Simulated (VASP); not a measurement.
# EuCuO2 (R-3m) in VASP: a series of runs

EuCuO2 is run at these levels: LDA; tasks: single point.

All numbers are computed with VASP 6.6.1; they aren't measurements. Logs are shortened: lines on timing, memory, paths and dates and some standing lists are left out, and cuts for length are marked.

## 1. The cell of the first run

It takes space group R-3m (No. 166, trigonal). The conventional cell has a = 3.630 Å, b = 3.630 Å, c = 17.070 Å, α = 90.00°, β = 90.00°, γ = 120.00°. Within 3.1 Å of Eu (site symmetry -3m) lie 6 O at 2.32 Å. Cu (site symmetry -3m) has 2 O at 1.84 Å within 2.4 Å. Within 2.4 Å of O (site symmetry 3m) lie 1 Cu at 1.84 Å and 3 Eu at 2.32 Å.

## 2. Single point, LDA, collinear spin, ferromagnetic start

INCAR reads:

```
  PREC = Accurate
  ENCUT = 520
  EDIFF = 1E-6
  ISMEAR = -1
  SIGMA = 0.03
  LREAL = False
  LASPH = True
  NELM = 150
  ALGO = Normal
  ISIF = 2
  LWAVE = False
  LCHARG = False
  ISPIN = 2
  MAGMOM = 9 0 0 0
  LORBIT = 11
  NUPDOWN = 9.0
  LMAXMIX = 6
  GGA = CA
  NBANDS = 32
```

KPOINTS reads:

```
Automatic mesh
0
Gamma
  9 9 9
```

POSCAR reads:

```
EuCuO2
1.0
    1.8150000000      1.0478907386      5.6900000000
   -1.8150000000      1.0478907386      5.6900000000
    0.0000000000     -2.0957814772      5.6900000000
Eu Cu O
1 1 2
Direct
    0.5000000000      0.5000000000      0.5000000000
    0.0000000000      0.0000000000      0.0000000000
    0.1080000000      0.1080000000      0.1080000000
    0.8920000000      0.8920000000      0.8920000000
```

Potentials or basis: VASP PAW PBE potentials, release 64 (Eu, Cu, O).

Run with:

```bash
> cat potpaw_PBE.64/Eu/POTCAR potpaw_PBE.64/Cu/POTCAR potpaw_PBE.64/O/POTCAR > POTCAR
> mpirun -np 1 vasp_std > vasp.out
```

OUTCAR:

```text
PREC = Accurate
   ENCUT = 520
   EDIFF = 1E-6
   ISMEAR = -1
   LREAL = False
   LASPH = True
   NELM = 150
   ISIF = 2
   ISPIN = 2
   LORBIT = 11
   NUPDOWN = 9.0
   GGA = CA

 ion  position               nearest neighbor table
   1  0.500  0.500  0.500-   3 2.32   3 2.32   4 2.32   4 2.32   3 2.32   4 2.32
   2  0.000  0.000  0.000-   3 1.84   4 1.84
   3  0.108  0.108  0.108-   2 1.84   1 2.32   1 2.32   1 2.32
   4  0.892  0.892  0.892-   2 1.84   1 2.32   1 2.32   1 2.32

  LATTYP: Found a trigonal (rhomboedric) cell.
 ALAT       =     6.0636952430
 COS(alpha) =     0.8208121648

  Lattice vectors:

 A1 = (   1.8150000000,   1.0478907386,   5.6900000000)
 A2 = (  -1.8150000000,   1.0478907386,   5.6900000000)
 A3 = (   0.0000000000,  -2.0957814772,   5.6900000000)

Analysis of symmetry for initial positions (statically):
=====================================================================
 Subroutine PRICEL returns:
 Original cell was already a primitive cell.

 Routine SETGRP: Setting up the symmetry group for a
 trigonal (rhombohedral) supercell.

 Subroutine GETGRP returns: Found 12 space group operations
 (whereof 12 operations were pure point group operations)
 out of a pool of 12 trial point group operations.

The static configuration has the point symmetry D_3d.

Analysis of symmetry for dynamics (positions and initial velocities):
=====================================================================
 Subroutine PRICEL returns:
 Original cell was already a primitive cell.

 Routine SETGRP: Setting up the symmetry group for a
 trigonal (rhombohedral) supercell.

 Subroutine GETGRP returns: Found 12 space group operations
 (whereof 12 operations were pure point group operations)
 out of a pool of 12 trial point group operations.

The dynamic configuration has the point symmetry D_3d.

Analysis of structural, dynamic, and magnetic symmetry:
=====================================================================
 Subroutine PRICEL returns:
 Original cell was already a primitive cell.

 Routine SETGRP: Setting up the symmetry group for a
 trigonal (rhombohedral) supercell.

 Subroutine GETGRP returns: Found 12 space group operations
 (whereof 12 operations were pure point group operations)
 out of a pool of 12 trial point group operations.

The overall configuration has the point symmetry D_3d.

 Subroutine INISYM returns: Found 12 space group operations
 (whereof 12 operations are pure point group operations),
 and found     1 'primitive' translations

----------------------------------------------------------------------------------------

                                     Primitive cell

  volume of cell :      64.9316

  direct lattice vectors                    reciprocal lattice vectors
     1.815000000  1.047890739  5.690000000     0.275482094  0.159049661  0.058582308
    -1.815000000  1.047890739  5.690000000    -0.275482094  0.159049661  0.058582308
     0.000000000 -2.095781477  5.690000000     0.000000000 -0.318099322  0.058582308

  length of vectors
     6.063695243  6.063695243  6.063695243     0.323448706  0.323448706  0.323448706

  position of ions in fractional coordinates (direct lattice)
     0.500000000  0.500000000  0.500000000
     0.000000000  0.000000000  0.000000000
     0.108000000  0.108000000  0.108000000
     0.892000000  0.892000000  0.892000000

  ion indices of the primitive-cell ions
   primitive index   ion index
                 1           1
                 2           2
                 3           3
                 4           4

----------------------------------------------------------------------------------------

 KPOINTS: Automatic mesh

Automatic generation of k-mesh.
 Grid dimensions read from file:
 generate k-points for:    9    9    9

 Generating k-lattice:

  Cartesian coordinates                     Fractional coordinates (reciprocal lattice)
     0.030609122  0.017672185  0.006509145     0.111111111  0.000000000 -0.000000000
    -0.030609122  0.017672185  0.006509145     0.000000000  0.111111111 -0.000000000
     0.000000000 -0.035344369  0.006509145    -0.000000000 -0.000000000  0.111111111

  Length of vectors
     0.035938745  0.035938745  0.035938745

  Shift w.r.t. Gamma in fractional coordinates (k-lattice)
     0.000000000  0.000000000  0.000000000

 Subroutine IBZKPT returns following result:
 ===========================================

 Found     85 irreducible k-points:

 Following reciprocal coordinates:
            Coordinates               Weight
  0.000000  0.000000  0.000000      1.000000
  0.111111 -0.000000 -0.000000      6.000000
  0.222222 -0.000000 -0.000000      6.000000
  0.333333 -0.000000  0.000000      6.000000
  0.444444 -0.000000 -0.000000      6.000000
  0.111111  0.111111 -0.000000      6.000000
[... 16 lines left out ...]
 -0.333333  0.333333  0.000000      6.000000
  0.444444  0.444444 -0.000000      6.000000
 [... further k-points ...]
   k-points           NKPTS =     85   k-points in BZ     NKDIM =     85   number of bands    NBANDS=     32
   number of dos      NEDOS =    301   number of ions     NIONS =      4
   total plane-waves  NPLWV = 110592
   dimension x,y,z NGX =    48 NGY =   48 NGZ =   48
   dimension x,y,z NGXF=    96 NGYF=   96 NGZF=   96
   ions per type =               1   1   2
   NGX,Y,Z   is equivalent  to a cutoff of  13.16, 13.16, 13.16 a.u.
   NGXF,Y,Z  is equivalent  to a cutoff of  26.32, 26.32, 26.32 a.u.
 SYSTEM =  unknown system
   PREC   = accura    normal or accurate (medium, high low for compatibility)
   ISTART =      0    job   : 0-new  1-cont  2-samecut
   ICHARG =      2    charge: 1-file 2-atom 10-const
   ISPIN  =      2    spin polarized calculation?
   LNONCOLLINEAR =      F non collinear calculations
   LSORBIT =      F    spin-orbit coupling
   LASPH  =      T    aspherical Exc in radial PAW
   ENCUT  =  520.0 eV  38.22 Ry    6.18 a.u.  11.27 11.27 11.27*2*pi/ulx,y,z
   NELM   =    150;   NELMIN=  2; NELMDL= -5     # of ELM steps
   EDIFF  = 0.1E-05   stopping-criterion for ELM
   LREAL  =      F    real-space projection
   EDIFFG = 0.1E-04   stopping-criterion for IOM
   NSW    =      0    number of steps for IOM
   IBRION =     -1    ionic relax: 0-MD 1-quasi-New 2-CG
   NFREE  =      0    steps in history (QN), initial steepest desc. (CG)
   ISIF   =      2    stress and relaxation
   ISYM   =      2    0-nonsym 1-usesym 2-fastsym
   POTIM  = 0.5000    time-step for ionic-motion
   TEBEG  =    0.0;   TEEND  =   0.0 temperature during run
   PSTRESS=    0.0 pullay stress
   NELECT =      40.0000    total number of electrons
   NUPDOWN=       9.0000    fix difference up-down
   EMIN   =  10.00;   EMAX   =-10.00  energy-range for DOS
   EFERMI =   0.00;   METHOD = LEGACY
   ISMEAR =    -1;   SIGMA  =   0.03  broadening in eV -4-tet -1-fermi 0-gaus
   EFERMI_NEDOS =   21; number of points for ismear=-14 and -15
   IALGO  =     38    algorithm
   IMIX   =      4    mixing-type and parameters
     AMIX     =   0.40;   BMIX     =  1.00
     AMIX_MAG =   1.60;   BMIX_MAG =  1.00
  volume/ion in A,a.u.               =      16.23       109.55
  Fermi-wavevector in a.u.,A,eV,Ry     =   1.392973  2.632338 26.400398  1.940374
  Thomas-Fermi vector in A             =   2.516664
   LORBIT       =     11    0 simple, 1 ext, 2 COOP (PROOUT), +10 PAW based schemes
   GGA     = CA    functional components
   LHFCALC =     F    Hartree Fock is set to
   AEXX    =    0.0000 exact exchange contribution
   IVDW    =     0    specifies the selected vdW correction
   LEPSILON=     F    determine dielectric tensor
   LRPA    =     F    only Hartree local field effects (RPA)
 spin polarized calculation
  energy-cutoff  :      520.00
  volume of cell :       64.93
 maximum number of plane-waves:      1768
 NGX is ok and might be reduce to    48
   NGX = 23   NGY = 23   NGZ = 23

 number of electron      40.0000000 magnetization       8.9999999

 Free energy of the ion-electron system (eV)
  ---------------------------------------------------
  ext. energy  EPLUGINS =         0.00000000
  ---------------------------------------------------
  free energy    TOTEN  =       -31.60536963 eV

  energy without entropy =      -31.58357058  energy(sigma->0) =      -31.59447011

 E-fermi :   0.2673     XC(G=0): -10.6537

 val. band max:        4.4970387521   @ k =  -0.4444   0.4444   0.3333
 cond. band min:       0.2710550010   @ k =  -0.4444   0.4444   0.1111
 fundamental gap:     -4.2259837511
 Fermi energy:         4.4990531168

 spin component 1

 k-point     1 :       0.0000    0.0000    0.0000
  band No.  band energies     occupation
      1     -36.8312      1.00000
      2     -17.5859      1.00000
      3     -16.5339      1.00000
      4     -15.5874      1.00000
      5     -15.5874      1.00000
      6     -13.9336      1.00000
[... 24 lines left out ...]
     31      11.7263      0.00000
     32      11.7263      0.00000
[... 774 lines left out ...]
      2     -18.4141      1.00000
      3     -16.5462      1.00000
      4     -15.8427      1.00000
      5     -15.7868      1.00000
      6     -13.4413      1.00000
[... 24 lines left out ...]
     31      10.6280      0.00000
     32      11.3811      0.00000

 [... further k-points ...]

 spin component 2

 k-point     1 :       0.0000    0.0000    0.0000
  band No.  band energies     occupation
      1     -34.1014      1.00000
      2     -16.4361      1.00000
      3     -15.7802      1.00000
      4     -13.5228      1.00000
      5     -13.5228      1.00000
      6     -12.2703      1.00000
[... 24 lines left out ...]
     31      12.8633      0.00000
     32      12.8633      0.00000
[... 774 lines left out ...]
      2     -17.2657      1.00000
      3     -15.7457      1.00000
      4     -13.8766      1.00000
      5     -13.8399      1.00000
      6     -11.8422      1.00000
[... 24 lines left out ...]
     31      11.5277      0.00000
     32      12.4507      0.00000

 [... further k-points ...]
[... 5 lines left out ...]
  --------------------------------------------------------------------------------------
  -------------------------------------------------------------------------------------
  Total        2.9022336      2.9022336     -2.5469696      0.0000000      0.0000000      0.0000000
  in kB       71.6121655     71.6121655    -62.8460796      0.0000000      0.0000000      0.0000000
  external PRESSURE =      26.7927504 kB  Pullay stress =       0.0000000 kB

 VOLUME and BASIS-vectors are now :
 -----------------------------------------------------------------------------
  energy-cutoff  :      520.00
  volume of cell :       64.93
      direct lattice vectors                 reciprocal lattice vectors
     1.815000000  1.047890739  5.690000000     0.275482094  0.159049661  0.058582308
    -1.815000000  1.047890739  5.690000000    -0.275482094  0.159049661  0.058582308
     0.000000000 -2.095781477  5.690000000     0.000000000 -0.318099322  0.058582308

 POSITION                                       TOTAL-FORCE (eV/Angst)
 -----------------------------------------------------------------------------------
      0.00000      0.00000      8.53500         0.000000      0.000000      0.000000
      0.00000      0.00000      0.00000         0.000000      0.000000      0.000000
      0.00000      0.00000      1.84356         0.000000     -0.000000     -1.406761
      0.00000      0.00000     15.22644         0.000000      0.000000      1.406761
 -----------------------------------------------------------------------------------
    total drift:                               -0.000000      0.000000     -0.000000

  FREE ENERGIE OF THE ION-ELECTRON SYSTEM (eV)
  ---------------------------------------------------
  free  energy   TOTEN  =       -31.6053696325 eV

  energy  without entropy=      -31.5835705787  energy(sigma->0) =      -31.59447011

 total charge

# of ion       s       p       d       f       tot
--------------------------------------------------
    1        2.037   5.741   0.465   6.623  14.865
    2        0.432   0.376   8.990   0.000   9.798
    3        1.568   3.376   0.000   0.000   4.945
    4        1.568   3.376   0.000   0.000   4.945
--------------------------------------------------
tot          5.605  12.869   9.456   6.623  34.552

 magnetization (x)

# of ion       s       p       d       f       tot
--------------------------------------------------
    1       -0.005  -0.048   0.074   6.525   6.546
    2        0.049   0.055   0.681   0.000   0.785
    3        0.012   0.395   0.000   0.000   0.407
    4        0.012   0.395   0.000   0.000   0.407
--------------------------------------------------
tot          0.068   0.796   0.755   6.525   8.144
```

Run time: 30 min. Hardware: 1 thread of Intel Xeon Platinum 8259CL at 2.50GHz (Skylake/Cascade Lake), shared host; peak memory 0.51 GiB.

What came out:

* Free energy: -31.6054 eV
* Pressure: 2.7 GPa
* Largest force: 1.407 eV/Å
* Net moment: 9.00 μB per cell
* Site moments: Eu +6.55; Cu +0.79; O +0.41 μB
* Valence electrons inside the program's atomic spheres: Eu 14.87; Cu 9.80; O 4.95

Forces in eV/Å, atoms in the order of the input:
```
Eu   0.000  0.000  0.000
Cu   0.000  0.000  0.000
O    0.000  0.000 -1.407
O    0.000  0.000  1.407
```

Caveat: the stress differs along the axes, from -6 to 7 GPa; the PAW data sets were made with another functional, which shifts forces and pressure a little; spin-orbit coupling is left out, which moves the levels of the heavy elements; the total moment is fixed, so each spin has its own Fermi level and the state may be an excited one; semilocal functionals describe open f shells poorly, which spoils levels, moments and volumes.

## 3. Single point, LDA, collinear spin, ferromagnetic start

INCAR reads:

```
SYSTEM = EuCuO2
PREC = Accurate
ENCUT = 520
EDIFF = 1E-7
ISMEAR = -1
SIGMA = 0.03
LREAL = .FALSE.
LASPH = .TRUE.
NELM = 150
ALGO = Normal
ISIF = 2
LWAVE = .FALSE.
LCHARG = .FALSE.
ISPIN = 2
MAGMOM = 7 0 0 0
LORBIT = 11
LMAXMIX = 6
GGA = CA
NBANDS = 32
```

KPOINTS reads:

```
Automatic mesh
0
G
  9 9 9
  0 0 0
```

POSCAR is that of step 2.

Potentials or basis: VASP PAW PBE potentials, release 64 (Eu, Cu, O).

Run with:

```bash
> cat potpaw_PBE.64/Eu/POTCAR potpaw_PBE.64/Cu/POTCAR potpaw_PBE.64/O/POTCAR > POTCAR
> mpirun -np 1 vasp_std > vasp.out
```

It took 35 min on 1 thread of AMD EPYC 9R45 (Zen 5), shared host; peak memory 0.47 GiB.

Results (log left out):

```yaml
Free_energy: -35.8200 eV
Pressure: -5.3 GPa
Largest_force: 1.187 eV/Å
Band_gap_on_the_k_mesh: zero (filled and empty bands overlap)
Net_moment: 6.00 μB per cell
Site_moments: Eu +6.08; Cu -0.09; O -0.09 μB
Valence_electrons_inside_the_program's_atomic_spheres: Eu 14.62; Cu 9.96; O 4.98
```

Forces on the atoms (eV/Å):
```
Eu   0.000  0.000  0.000
Cu   0.000  0.000  0.000
O    0.000  0.000 -1.187
O    0.000  0.000  1.187
```

Stress tensor (GPa, compression positive):
```
 -2.13   0.00   0.00
  0.00  -2.13   0.00
  0.00   0.00 -11.63
```

Levels at points of the mesh, in eV from the Fermi level:
Spin up:
```
           k point  band 20  band 21  band 22  band 23  band 24  band 25  band 26  band 27
(0.00, 0.00, 0.00)    -0.46    -0.46     0.00     0.12     0.12     2.04     5.00     5.00
```
Spin down:
| k point | band 14 | band 15 | band 16 | band 17 | band 18 | band 19 | band 20 | band 21 |
| --- | --- | --- | --- | --- | --- | --- | --- | --- |
| (0.00, 0.00, 0.00) | -1.84 | -1.84 | -1.44 | -1.44 | 2.07 | 3.60 | 3.80 | 3.80 |

Caveat: the stress differs along the axes, from -12 to -2 GPa; the PAW data sets were made with another functional, which shifts forces and pressure a little; spin-orbit coupling is left out, which moves the levels of the heavy elements; semilocal functionals describe open f shells poorly, which spoils levels, moments and volumes. With open d or f shells a metallic result of LDA can be an artefact of self-interaction; +U or a hybrid may open a gap.

## 4. Single point, LDA, collinear spin, ferromagnetic start

INCAR, as its differences from that of step 3:

```diff
@@ -3,3 +3,3 @@
 ENCUT = 520
-EDIFF = 1E-7
+EDIFF = 1E-6
 ISMEAR = -1
@@ -14,4 +14,5 @@
 ISPIN = 2
-MAGMOM = 7 0 0 0
+MAGMOM = 4.02 0 0 0
 LORBIT = 11
+NUPDOWN = 4.02
 LMAXMIX = 6
```

KPOINTS is that of step 3.

POSCAR is that of step 3.

Run with:

```bash
> cat potpaw_PBE.64/Eu/POTCAR potpaw_PBE.64/Cu/POTCAR potpaw_PBE.64/O/POTCAR > POTCAR
> mpirun -np 1 vasp_std > vasp.out
```

Wall time 48 min (1 thread of AMD EPYC 9R45 (Zen 5), shared host); peak memory 0.48 GiB.

It converged, with:

```
Free energy                                           : -33.1392 eV
Pressure                                              : -6.8 GPa
Largest force                                         : 0.803 eV/Å
Net moment                                            : 4.02 μB per cell
Site moments                                          : Eu +4.38; Cu -0.15; O -0.12 μB
Valence electrons inside the program's atomic spheres : Eu 14.57; Cu 9.95; O 4.97
```

Forces in eV/Å, atoms in the order of the input:
```
Eu   0.000  0.000  0.000
Cu   0.000  0.000  0.000
O    0.000  0.000 -0.803
O    0.000  0.000  0.803
```

Stress tensor (GPa, compression positive):
```
 -4.48   0.00   0.00
  0.00  -4.48   0.00
  0.00   0.00 -11.36
```

Caveat: the stress differs along the axes, from -11 to -4 GPa; the PAW data sets were made with another functional, which shifts forces and pressure a little; spin-orbit coupling is left out, which moves the levels of the heavy elements; the total moment is fixed, so each spin has its own Fermi level and the state may be an excited one; semilocal functionals describe open f shells poorly, which spoils levels, moments and volumes.

## 5. Summary

| fixed moment (μB) | pressure (GPa) | moment (μB) | largest force (eV/Å) |
| --- | --- | --- | --- |
| 9.0 | 2.7 | 9.00 | 1.41 |
| - | -5.3 | 6.00 | 1.19 |
| 4.02 | -6.8 | 4.02 | 0.80 |

Alike in all rows: task single point; level LDA; potentials or basis VASP PAW PBE potentials, release 64 (Eu, Cu, O); spin collinear, ferromagnetic start; cell as given; k mesh 9 × 9 × 9; cutoff (eV) 520; smearing fermi-dirac 0.03 eV.

Caveats: the PAW data sets were made with another functional, which shifts forces and pressure a little; spin-orbit coupling is left out, which moves the levels of the heavy elements; semilocal functionals describe open f shells poorly, which spoils levels, moments and volumes; the total moment is fixed, so each spin has its own Fermi level and the state may be an excited one (at least some runs); the stress differs along the axes, from -6 to 7 GPa (at least some runs); the stress differs along the axes, from -12 to -2 GPa (at least some runs); the stress differs along the axes, from -11 to -4 GPa (at least some runs).

Absolute energies hang on the potentials; compare differences alone.
